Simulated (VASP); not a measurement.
## Si2W: free energy less that at the narrowest width against gaussian width σ, fitted and tested on a withheld row

System: Si2W, 2 Si and 1 W in the cell. From the study “How smearing and SCF solver change a VASP run on Si2W”.

Method: convergence of LDA results with the smearing; plane waves and PAW (VASP 6.6.1). No setting beats the 6 s of ALGO = Normal by a fifth or more; the slowest converged run is IMIX = 1, AMIX = 0.2, at 14 s. On a shared host such times are rough.

One cell and one 8×8×6 mesh.

Computed values, one withheld:

| Gaussian width σ (eV) | free energy less that at the narrowest width (meV/atom) |
| --- | --- |
| 0.01 | 0.00 |
| 0.05 | -0.01 |
| 0.1 | -0.11 |
| 0.2 | ? |
| 0.5 | -6.47 |

Q: Choose a law, fit it, and give the withheld free energy less that at the narrowest width (gaussian width σ = 0.2 eV).

**Law.** In a metal whose density of states N is smooth at the Fermi level, smearing lowers the free energy by N σ²/4; the slope and curvature of N add a term in σ⁴, so the fit is a parabola in s = σ². In symbols, F = c0 + c1 s + c2 s², with free energy less that at the narrowest width in meV/atom.

**Fit.** Least squares on 4 rows gives c0 = 0.0082814, c1 = -10.992 and c2 = -59.6845.

| Gaussian width σ (eV) | s | computed | fit | computed − fit |
| --- | --- | --- | --- | --- |
| 0.01 | 1.000e-4 | 0.00 | 0.007 | -0.007 |
| 0.05 | 0.0025 | -0.01 | -0.020 | 0.010 |
| 0.1 | 0.01 | -0.11 | -0.108 | -0.002 |
| 0.5 | 0.25 | -6.47 | -6.470 | 0.000 |

The linear term gives N = 0.044 states per eV and atom, an average over the width; on a finite mesh the narrowest widths see single levels, not a smooth N.

**Prediction.** At gaussian width σ = 0.2 eV, s = 0.04, so the law predicts -0.527 meV/atom. The computed value is -0.68 meV/atom, 0.153 below the prediction. The row lies between fitted rows, so this is an interpolation.

So the prediction fails: the law follows the fitted rows but not this one.

Measured cost of this study's runs, whether or not they are used above (VASP, SCF, LDA, Si2W, 3 atoms, k-mesh 8×8×6, cutoff 400 eV): 11 runs, 6 to 7.4 s each, on 4 MPI ranks of Intel Xeon 6975P-C (Granite Rapids), shared host.

[Hosts, paths, dates, database ids (printed as entryN), source tags and the programs' standing remarks are cut or masked in the printed files.]

[A measured line is paired with the nearest computed mode of its activity, which favours agreement.]

[In band tables of VASP the shares of atoms and orbitals are scaled to a sum of 1 inside the atoms' spheres.]
